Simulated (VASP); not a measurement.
# Hf31AsO64 (a cell with a defect) in VASP: single point with PBE

Aim: the single point of Hf31AsO64 (a cell with a defect) with PBE.

All numbers are computed with VASP 6.6.1; they aren't measurements. Logs are shortened: lines on timing, memory, paths and dates and some standing lists are left out, and cuts for length are marked.

## 1. The cell of the first run

The cell holds a defect, 96 atoms: a = 10.323 Å, b = 10.425 Å, c = 10.705 Å, α = 90.00°, β = 99.66°, γ = 90.00°.

## 2. Single point, PBE

The input, INCAR:

```
SYSTEM = Hf31AsO64
PREC = Accurate
ENCUT = 520
EDIFF = 1E-6
ISMEAR = 0
SIGMA = 0.01
LREAL = Auto
LASPH = .TRUE.
NELM = 120
ALGO = Normal
ISIF = 2
LWAVE = .FALSE.
LCHARG = .TRUE.
GGA = PE
LELF = .TRUE.
LVHAR = .TRUE.
NBANDS = 404
NELECT = 698.0
GGA_COMPAT = .FALSE.
```

The input, KPOINTS:

```
Automatic mesh
0
G
  1 1 1
  0 0 0
```

The input, POSCAR:

```
Hf31AsO64
1.0
   10.3232443400      0.0000000000     -0.0100672100
    0.0000000000     10.4249879500      0.0000000000
   -1.7858212400      0.0000000000     10.5551946600
Hf O As
31 64 1
Direct
    0.1368985869      0.2261195416      0.3532810838
    0.3560727665      0.4749480225      0.3906354285
    0.3604161667      0.2692435127      0.1431079482
    0.1380943646      0.0212941194      0.1031438672
    0.1333518181      0.2312299345      0.8523360622
    0.3616045509      0.4798049791      0.8953522941
    0.3602056228      0.2696073735      0.6469806038
    0.1351672971      0.0218043199      0.6047762176
    0.1375072456      0.7283753099      0.3542895189
    0.3614157957      0.9773768912      0.3956949429
    0.3628418135      0.7706543384      0.1452360462
    0.1377569477      0.5215271974      0.1037875097
    0.1388365545      0.7304365385      0.8534577490
    0.3628578325      0.9757397221      0.8931478024
    0.3645639386      0.7691768843      0.6430079794
    0.1370014672      0.5234579188      0.6045848098
    0.6355642381      0.2262179157      0.3513612391
    0.8624286268      0.4753790481      0.3956170545
    0.8627641783      0.2720286870      0.1423662769
    0.6390663589      0.0191836640      0.1059670120
    0.6322217501      0.2268066507      0.8570990528
    0.8623706885      0.4881869748      0.8954599485
    0.8584161478      0.2771610914      0.6431808723
    0.6377176368      0.0241344823      0.6044386746
    0.6374503312      0.7292773009      0.3582909624
    0.8624637108      0.9777064627      0.3977573043
    0.8634113516      0.7723765896      0.1483732798
    0.6349866028      0.5199584820      0.1069039300
    0.6429247859      0.7264896753      0.8598458081
    0.8623172643      0.9820329755      0.8960279016
    0.8604491354      0.7712932230      0.6536014282
    0.2299026313      0.3699028433      0.4888119390
    0.2745552741      0.1200174317      0.2610253795
    0.2749431454      0.1272513458      0.0093484550
    0.2226370094      0.3766359286      0.2368731803
    0.0330007596      0.1630948364      0.1749094594
    0.4659454229      0.4102308471      0.0724968681
    0.4648653989      0.3352640735      0.3223788016
    0.0331535273      0.0856479719      0.4249628880
    0.2226154892      0.3718198358      0.9866725755
    0.2733802358      0.1232303926      0.7613046302
    0.2753511659      0.1266247004      0.5118417879
    0.2226263560      0.3799083397      0.7370835454
    0.0302582369      0.1668801084      0.6733530672
    0.4731202782      0.4153059836      0.5726447948
    0.4647694029      0.3372952843      0.8226448792
    0.0307009499      0.0919814876      0.9263931124
    0.2266097025      0.8692567801      0.4891801126
    0.2755671377      0.6197518664      0.2619523984
    0.2775982089      0.6288082080      0.0120841065
    0.2254464157      0.8772763730      0.2373246303
    0.0333921441      0.6634279822      0.1761791314
    0.4688772384      0.9087012828      0.0714493473
    0.4665007280      0.8338862579      0.3257427838
    0.0310607972      0.5881887272      0.4266540221
    0.2257945009      0.8724174292      0.9865862336
    0.2773385397      0.6226728695      0.7602849901
    0.2764392401      0.6259806547      0.5109312833
    0.2297780450      0.8780145309      0.7355333764
    0.0328117823      0.6636778131      0.6760102684
    0.4708178699      0.9088673961      0.5732297198
    0.4702888112      0.8327423002      0.8181626078
    0.0375328045      0.5880600944      0.9267382361
    0.7172804846      0.3720603060      0.4842275352
    0.7746414706      0.1197442564      0.2616367505
    0.7733563394      0.1273553172      0.0128315554
    0.7252846728      0.3769941222      0.2349963431
    0.5313206089      0.1607883900      0.1730908566
    0.9662357627      0.4153948685      0.0742213574
    0.9667135806      0.3363139471      0.3239098727
    0.5326589538      0.0846662431      0.4239872928
    0.7246598747      0.3712351769      0.9804201671
    0.7721527781      0.1345106166      0.7622979533
    0.7743236027      0.1292369071      0.5114989536
    0.7183470122      0.4164977474      0.7170233159
    0.5307697265      0.1637339167      0.6746080613
    0.9674821959      0.4123373561      0.5716396875
    0.9572172556      0.3403480914      0.8213214424
    0.5327262478      0.0850915820      0.9246611323
    0.7278059039      0.8661027706      0.4906023631
    0.7757880335      0.6230033081      0.2741802598
    0.7731708003      0.6261984788      0.0235932242
    0.7232516728      0.8764726932      0.2407982206
    0.5319215281      0.6587553293      0.1813521974
    0.9670108983      0.9133896719      0.0739150630
    0.9682319029      0.8378736925      0.3253336271
    0.5345049499      0.5787283124      0.4303614829
    0.7266676066      0.8706342791      0.9900505420
    0.7981417021      0.6485297688      0.7899196382
    0.7593833585      0.6155586140      0.5330920513
    0.7265538351      0.8885042422      0.7404306467
    0.5515237595      0.6459237086      0.6714078105
    0.9668428295      0.9137624512      0.5759445161
    0.9744859543      0.8466760311      0.8237789035
    0.5331348874      0.5870548589      0.9272549577
    0.6204752580      0.5161811971      0.5869853506
```

Potentials or basis: VASP PAW PBE potentials, release 64 (Hf_pv, O, As).

The run is started by

```console
> cat potpaw_PBE.64/Hf_pv/POTCAR potpaw_PBE.64/O/POTCAR potpaw_PBE.64/As/POTCAR > POTCAR
> mpirun -np 1 vasp_gam > vasp.out
```

OUTCAR:

```text
SYSTEM = Hf31AsO64
   PREC = Accurate
   ENCUT = 520
   EDIFF = 1E-6
   ISMEAR = 0
   LREAL = Auto
   LASPH = .TRUE.
   NELM = 120
   ISIF = 2
   GGA = PE
   NELECT = 698.0

 ion  position               nearest neighbor table
   1  0.137  0.226  0.353-  39 2.04  70 2.08  36 2.13  33 2.17  32 2.19  35 2.27  42 2.28  19 3.35
                             2 3.42   4 3.43   8 3.44  10 3.46   3 3.51   7 3.60
   2  0.356  0.475  0.391-  38 2.05  32 2.11  87 2.12  49 2.12  45 2.20  35 2.21  58 2.27  96 3.18
                             3 3.41   1 3.42   9 3.45   7 3.48  16 3.51  12 3.52
   3  0.360  0.269  0.143-  37 2.05  68 2.07  34 2.14  38 2.15  35 2.18  40 2.27  33 2.27  17 3.33
                             2 3.41   4 3.44   6 3.44  12 3.47   1 3.51   5 3.59
   4  0.138  0.021  0.103-  36 2.06  85 2.07  47 2.16  51 2.17  34 2.17  33 2.26  56 2.27  30 3.33
                             1 3.43   3 3.44   5 3.46  11 3.47  14 3.52  10 3.59
   5  0.133  0.231  0.852-  47 2.03  78 2.12  44 2.14  40 2.15  41 2.19  43 2.27  34 2.30  23 3.34
                             8 3.44   4 3.46   6 3.48   7 3.49  14 3.54   3 3.59
   6  0.362  0.480  0.895-  46 2.06  95 2.07  37 2.14  57 2.15  40 2.18  50 2.26  43 2.28  28 3.34
                             7 3.44   3 3.44  13 3.46   5 3.48  12 3.50  16 3.58
   7  0.360  0.270  0.647-  76 2.06  46 2.13  45 2.15  42 2.16  43 2.17  41 2.24  32 2.24  21 3.32
                             6 3.44   8 3.45   2 3.48  16 3.49   5 3.49   1 3.60
   8  0.135  0.022  0.605-  93 2.05  44 2.07  39 2.14  59 2.17  42 2.18  41 2.27  48 2.31  26 3.31
                             1 3.44   5 3.44   7 3.45  15 3.52  10 3.53  14 3.58
   9  0.138  0.728  0.354-  55 2.06  86 2.07  52 2.14  48 2.15  49 2.18  51 2.28  58 2.28  27 3.31
[... 96 lines left out ...]
  83  0.723  0.876  0.241-  20 2.15  27 2.17  25 2.26  26 2.28
  84  0.532  0.659  0.181-  28 2.04  11 2.08  25 2.15
  85  0.967  0.913  0.074-  27 2.06   4 2.07  30 2.15
  86  0.968  0.838  0.325-  26 2.05   9 2.07  27 2.13
  87  0.535  0.579  0.430-  96 1.88  25 2.11   2 2.12
  88  0.727  0.871  0.990-  29 2.13  30 2.19  27 2.26  20 2.27
  89  0.798  0.649  0.790-  29 2.05  22 2.06  31 2.12
  90  0.759  0.616  0.533-  96 1.93  31 2.22  25 2.39  18 2.44
  91  0.727  0.889  0.740-  24 2.12  31 2.17  30 2.21  29 2.37
  92  0.552  0.646  0.671-  96 1.84  29 2.24  15 2.30
  93  0.967  0.914  0.576-   8 2.05  31 2.10  26 2.13
  94  0.974  0.847  0.824-  30 2.06  13 2.07  31 2.15
  95  0.533  0.587  0.927-  29 2.05   6 2.07  28 2.15
  96  0.620  0.516  0.587-  45 1.83  92 1.84  87 1.88  75 1.89  90 1.93  64 2.20   2 3.18  25 3.33

  LATTYP: Found a simple monoclinic cell.
 ALAT       =    10.3232492488
 B/A-ratio  =     1.0098552983
 C/A-ratio  =     1.0369990137
 COS(beta)  =    -0.1677795756

  Lattice vectors:

 A1 = (  10.3232443400,   0.0000000000,  -0.0100672100)
 A2 = (   0.0000000000,  10.4249879500,   0.0000000000)
 A3 = (  -1.7858212400,   0.0000000000,  10.5551946600)

Analysis of symmetry for initial positions (statically):
=====================================================================
 Subroutine PRICEL returns:
 Original cell was already a primitive cell.

 Routine SETGRP: Setting up the symmetry group for a
 simple monoclinic supercell.

 Subroutine GETGRP returns: Found  1 space group operations
 (whereof  1 operations were pure point group operations)
 out of a pool of  4 trial point group operations.

The static configuration has the point symmetry C_1 .

Analysis of symmetry for dynamics (positions and initial velocities):
=====================================================================
 Subroutine PRICEL returns:
 Original cell was already a primitive cell.

 Routine SETGRP: Setting up the symmetry group for a
 simple monoclinic supercell.

[... 252 lines left out ...]
   PREC   = accura    normal or accurate (medium, high low for compatibility)
   ISTART =      0    job   : 0-new  1-cont  2-samecut
   ICHARG =      2    charge: 1-file 2-atom 10-const
   ISPIN  =      1    spin polarized calculation?
   LNONCOLLINEAR =      F non collinear calculations
   LSORBIT =      F    spin-orbit coupling
   LASPH  =      T    aspherical Exc in radial PAW
   ENCUT  =  520.0 eV  38.22 Ry    6.18 a.u.  19.19 19.38 19.90*2*pi/ulx,y,z
   NELM   =    120;   NELMIN=  2; NELMDL= -5     # of ELM steps
   EDIFF  = 0.1E-05   stopping-criterion for ELM
   LREAL  =      T    real-space projection
   EDIFFG = 0.1E-04   stopping-criterion for IOM
   NSW    =      0    number of steps for IOM
   IBRION =     -1    ionic relax: 0-MD 1-quasi-New 2-CG
   NFREE  =      0    steps in history (QN), initial steepest desc. (CG)
   ISIF   =      2    stress and relaxation
   ISYM   =      2    0-nonsym 1-usesym 2-fastsym
   POTIM  = 0.5000    time-step for ionic-motion
   TEBEG  =    0.0;   TEEND  =   0.0 temperature during run
   PSTRESS=    0.0 pullay stress
   NELECT =     698.0000    total number of electrons
   NUPDOWN=      -1.0000    fix difference up-down
   EMIN   =  10.00;   EMAX   =-10.00  energy-range for DOS
   EFERMI =   0.00;   METHOD = LEGACY
   ISMEAR =     0;   SIGMA  =   0.01  broadening in eV -4-tet -1-fermi 0-gaus
   EFERMI_NEDOS =   21; number of points for ismear=-14 and -15
   IALGO  =     38    algorithm
   IMIX   =      4    mixing-type and parameters
     AMIX     =   0.40;   BMIX     =  1.00
     AMIX_MAG =   1.60;   BMIX_MAG =  1.00
  volume/ion in A,a.u.               =      11.83        79.84
  Fermi-wavevector in a.u.,A,eV,Ry     =   1.391867  2.630248 26.358496  1.937295
  Thomas-Fermi vector in A             =   2.515665
   LORBIT       =      0    0 simple, 1 ext, 2 COOP (PROOUT), +10 PAW based schemes
   GGA     = PE    functional components
   LHFCALC =     F    Hartree Fock is set to
   AEXX    =    0.0000 exact exchange contribution
   IVDW    =     0    specifies the selected vdW correction
   LEPSILON=     F    determine dielectric tensor
   LRPA    =     F    only Hartree local field effects (RPA)
 non-spin polarized calculation
 Gauss-broadening in eV      SIGMA  =   0.01
  energy-cutoff  :      520.00
  volume of cell :     1135.76
 maximum number of plane-waves:     15281
 NGX is ok and might be reduce to    80
   NGX = 39   NGY = 39   NGZ = 39

 number of electron     698.0000009 magnetization

 Free energy of the ion-electron system (eV)
  ---------------------------------------------------
  ext. energy  EPLUGINS =         0.00000000
  ---------------------------------------------------
  free energy    TOTEN  =      -966.76882596 eV

  energy without entropy =     -966.76882596  energy(sigma->0) =     -966.76882596

 E-fermi :   3.0312     XC(G=0): -11.2537

 val. band max:        2.9572623951   @ k =   0.0000   0.0000   0.0000
 cond. band min:       5.5981452131   @ k =   0.0000   0.0000   0.0000
 fundamental gap:      2.6408828180
 Fermi energy:         3.0312033960

 k-point     1 :       0.0000    0.0000    0.0000
  band No.  band energies     occupation
      1     -26.7514      2.00000
      2     -26.7445      2.00000
      3     -26.7355      2.00000
      4     -26.7226      2.00000
      5     -26.7181      2.00000
      6     -26.6907      2.00000
[... 353 lines left out ...]
    360       7.6916      0.00000
    361       7.7479      0.00000
 [bands above 361 left out]

------------------------ aborting loop because EDIFF is reached ----------------------------------------

  FORCE on cell =-STRESS in cart. coord.  units (eV):
  Direction    XX          YY          ZZ          XY          YZ          ZX
  --------------------------------------------------------------------------------------
  -------------------------------------------------------------------------------------
  Total      -33.5822475    -38.5920719    -27.0124020      6.7059397      2.2175101      0.9713049
  in kB      -47.3733379    -54.4405274    -38.1054796      9.4598418      3.1281664      1.3701868
  external PRESSURE =     -46.6397817 kB  Pullay stress =       0.0000000 kB

 VOLUME and BASIS-vectors are now :
 -----------------------------------------------------------------------------
  energy-cutoff  :      520.00
  volume of cell :     1135.76
      direct lattice vectors                 reciprocal lattice vectors
    10.323244340  0.000000000 -0.010067210     0.096884757  0.000000000  0.016391821
     0.000000000 10.424987950  0.000000000     0.000000000  0.095923372  0.000000000
    -1.785821240  0.000000000 10.555194660     0.000092406  0.000000000  0.094755715

 POSITION                                       TOTAL-FORCE (eV/Angst)
 -----------------------------------------------------------------------------------
      0.78234      2.35729      3.72757        -0.065051     -0.031185     -0.075145
      2.97822      4.95133      4.11965         0.030723     -0.026440      0.022844
      3.46510      2.80686      1.50690         0.062381      0.010029      0.051578
      1.24139      0.22199      1.08731        -0.064381      0.022783     -0.054941
     -0.14550      2.41057      8.99523        -0.048597     -0.029719     -0.057589
      2.13399      5.00196      9.44698         0.057862     -0.017124      0.064932
[... 88 lines left out ...]
      3.84777      6.12004      9.78199         0.014629     -0.012478      0.038473
      5.35707      5.38118      6.18950         0.064296     -0.020421     -0.021023
 -----------------------------------------------------------------------------------
    total drift:                                0.002583      0.007376      0.020115

  FREE ENERGIE OF THE ION-ELECTRON SYSTEM (eV)
  ---------------------------------------------------
  free  energy   TOTEN  =      -966.7688259575 eV

  energy  without entropy=     -966.7688259575  energy(sigma->0) =     -966.76882596
```

Wall time 26 min (1 thread of AMD EPYC 7R13, shared host); peak memory 1 GiB.

What came out:

```yaml
Free_energy: -966.7688 eV
Largest_force: 0.231 eV/Å
```

Forces on the atoms (eV/Å):
```
Hf  -0.065 -0.031 -0.075
Hf   0.031 -0.026  0.023
Hf   0.062  0.010  0.052
Hf  -0.064  0.023 -0.055
Hf  -0.049 -0.030 -0.058
Hf   0.058 -0.017  0.065
Hf   0.048 -0.003  0.072
Hf  -0.055  0.022 -0.063
Hf  -0.066 -0.007 -0.064
Hf   0.056 -0.021  0.055
Hf   0.054  0.012  0.059
Hf  -0.068  0.020 -0.071
Hf  -0.064 -0.009 -0.052
Hf   0.049 -0.017  0.057
Hf  -0.008  0.070  0.057
Hf  -0.068  0.019 -0.045
Hf  -0.058 -0.018 -0.056
Hf   0.072 -0.056  0.040
Hf   0.064  0.016  0.064
Hf  -0.051  0.021 -0.060
Hf  -0.075 -0.059 -0.018
Hf   0.073  0.016  0.065
Hf   0.097  0.005  0.043
Hf  -0.059  0.018 -0.054
Hf  -0.063  0.008 -0.107
Hf   0.075 -0.017  0.057
Hf   0.067  0.026  0.051
Hf  -0.058  0.020 -0.074
Hf   0.001 -0.008 -0.020
Hf   0.075 -0.028  0.066
Hf   0.057  0.030  0.129
O    0.064  0.005 -0.018
O   -0.048 -0.004  0.013
O   -0.042  0.010  0.030
O    0.053  0.019  0.007
O    0.014  0.012  0.035
O   -0.020  0.014 -0.032
O   -0.024 -0.003 -0.035
O    0.011 -0.010  0.042
O    0.045 -0.007 -0.010
O   -0.042  0.001 -0.003
O   -0.042  0.006  0.010
O    0.046  0.001 -0.015
O    0.014  0.004  0.045
O   -0.193 -0.113 -0.059
O   -0.022 -0.013 -0.045
O    0.017 -0.016  0.024
O    0.053 -0.011 -0.023
O   -0.046 -0.021  0.017
O   -0.037  0.003  0.015
O    0.050  0.003 -0.009
O    0.014  0.011  0.045
O   -0.022  0.013 -0.025
O   -0.008 -0.003 -0.034
O    0.020 -0.012  0.041
O    0.046 -0.007 -0.019
O   -0.042 -0.003  0.003
O   -0.043  0.006  0.010
O    0.052  0.001  0.001
O    0.016  0.007  0.037
O   -0.028  0.010 -0.027
O   -0.018 -0.019 -0.040
O    0.010 -0.003  0.042
O    0.096 -0.067 -0.052
O   -0.062 -0.009  0.016
O   -0.045  0.000  0.009
O    0.042  0.015 -0.028
O    0.022  0.010  0.044
O   -0.008  0.005 -0.030
O   -0.011 -0.008 -0.034
O    0.014  0.000  0.037
O    0.041 -0.009 -0.019
O   -0.050  0.011 -0.002
O   -0.056 -0.009  0.014
O    0.112 -0.096  0.083
O    0.009  0.011  0.033
O   -0.028  0.017 -0.041
O   -0.020 -0.001 -0.043
O    0.009 -0.008  0.028
O    0.040 -0.027 -0.028
O   -0.054 -0.009  0.045
O   -0.054  0.013  0.011
O    0.048  0.000 -0.008
O    0.028  0.015  0.030
O   -0.013  0.013 -0.036
O   -0.018 -0.015 -0.035
O   -0.044  0.056 -0.120
O    0.033 -0.014 -0.013
O   -0.039  0.024  0.034
O    0.078  0.092 -0.043
O    0.058  0.015 -0.020
O   -0.089  0.152  0.117
O   -0.008  0.014 -0.039
O   -0.031 -0.031 -0.031
O    0.015 -0.012  0.038
As   0.064 -0.020 -0.021
```

Levels at points of the mesh, in eV from the Fermi level:
| k point | band 347 | band 348 | band 349 | band 350 | band 351 | band 352 |
| --- | --- | --- | --- | --- | --- | --- |
| (0.00, 0.00, 0.00) | -0.26 | -0.20 | -0.07 | 2.57 | 3.98 | 4.17 |

Caveat: the k points lie up to 0.62 Å⁻¹ apart; the cell carries a net charge on a neutralising background, which shifts energy and pressure; the cell is charged against a uniform background, so pressure and absolute levels hang on convention; spin-orbit coupling is left out, which moves the levels of the heavy elements.
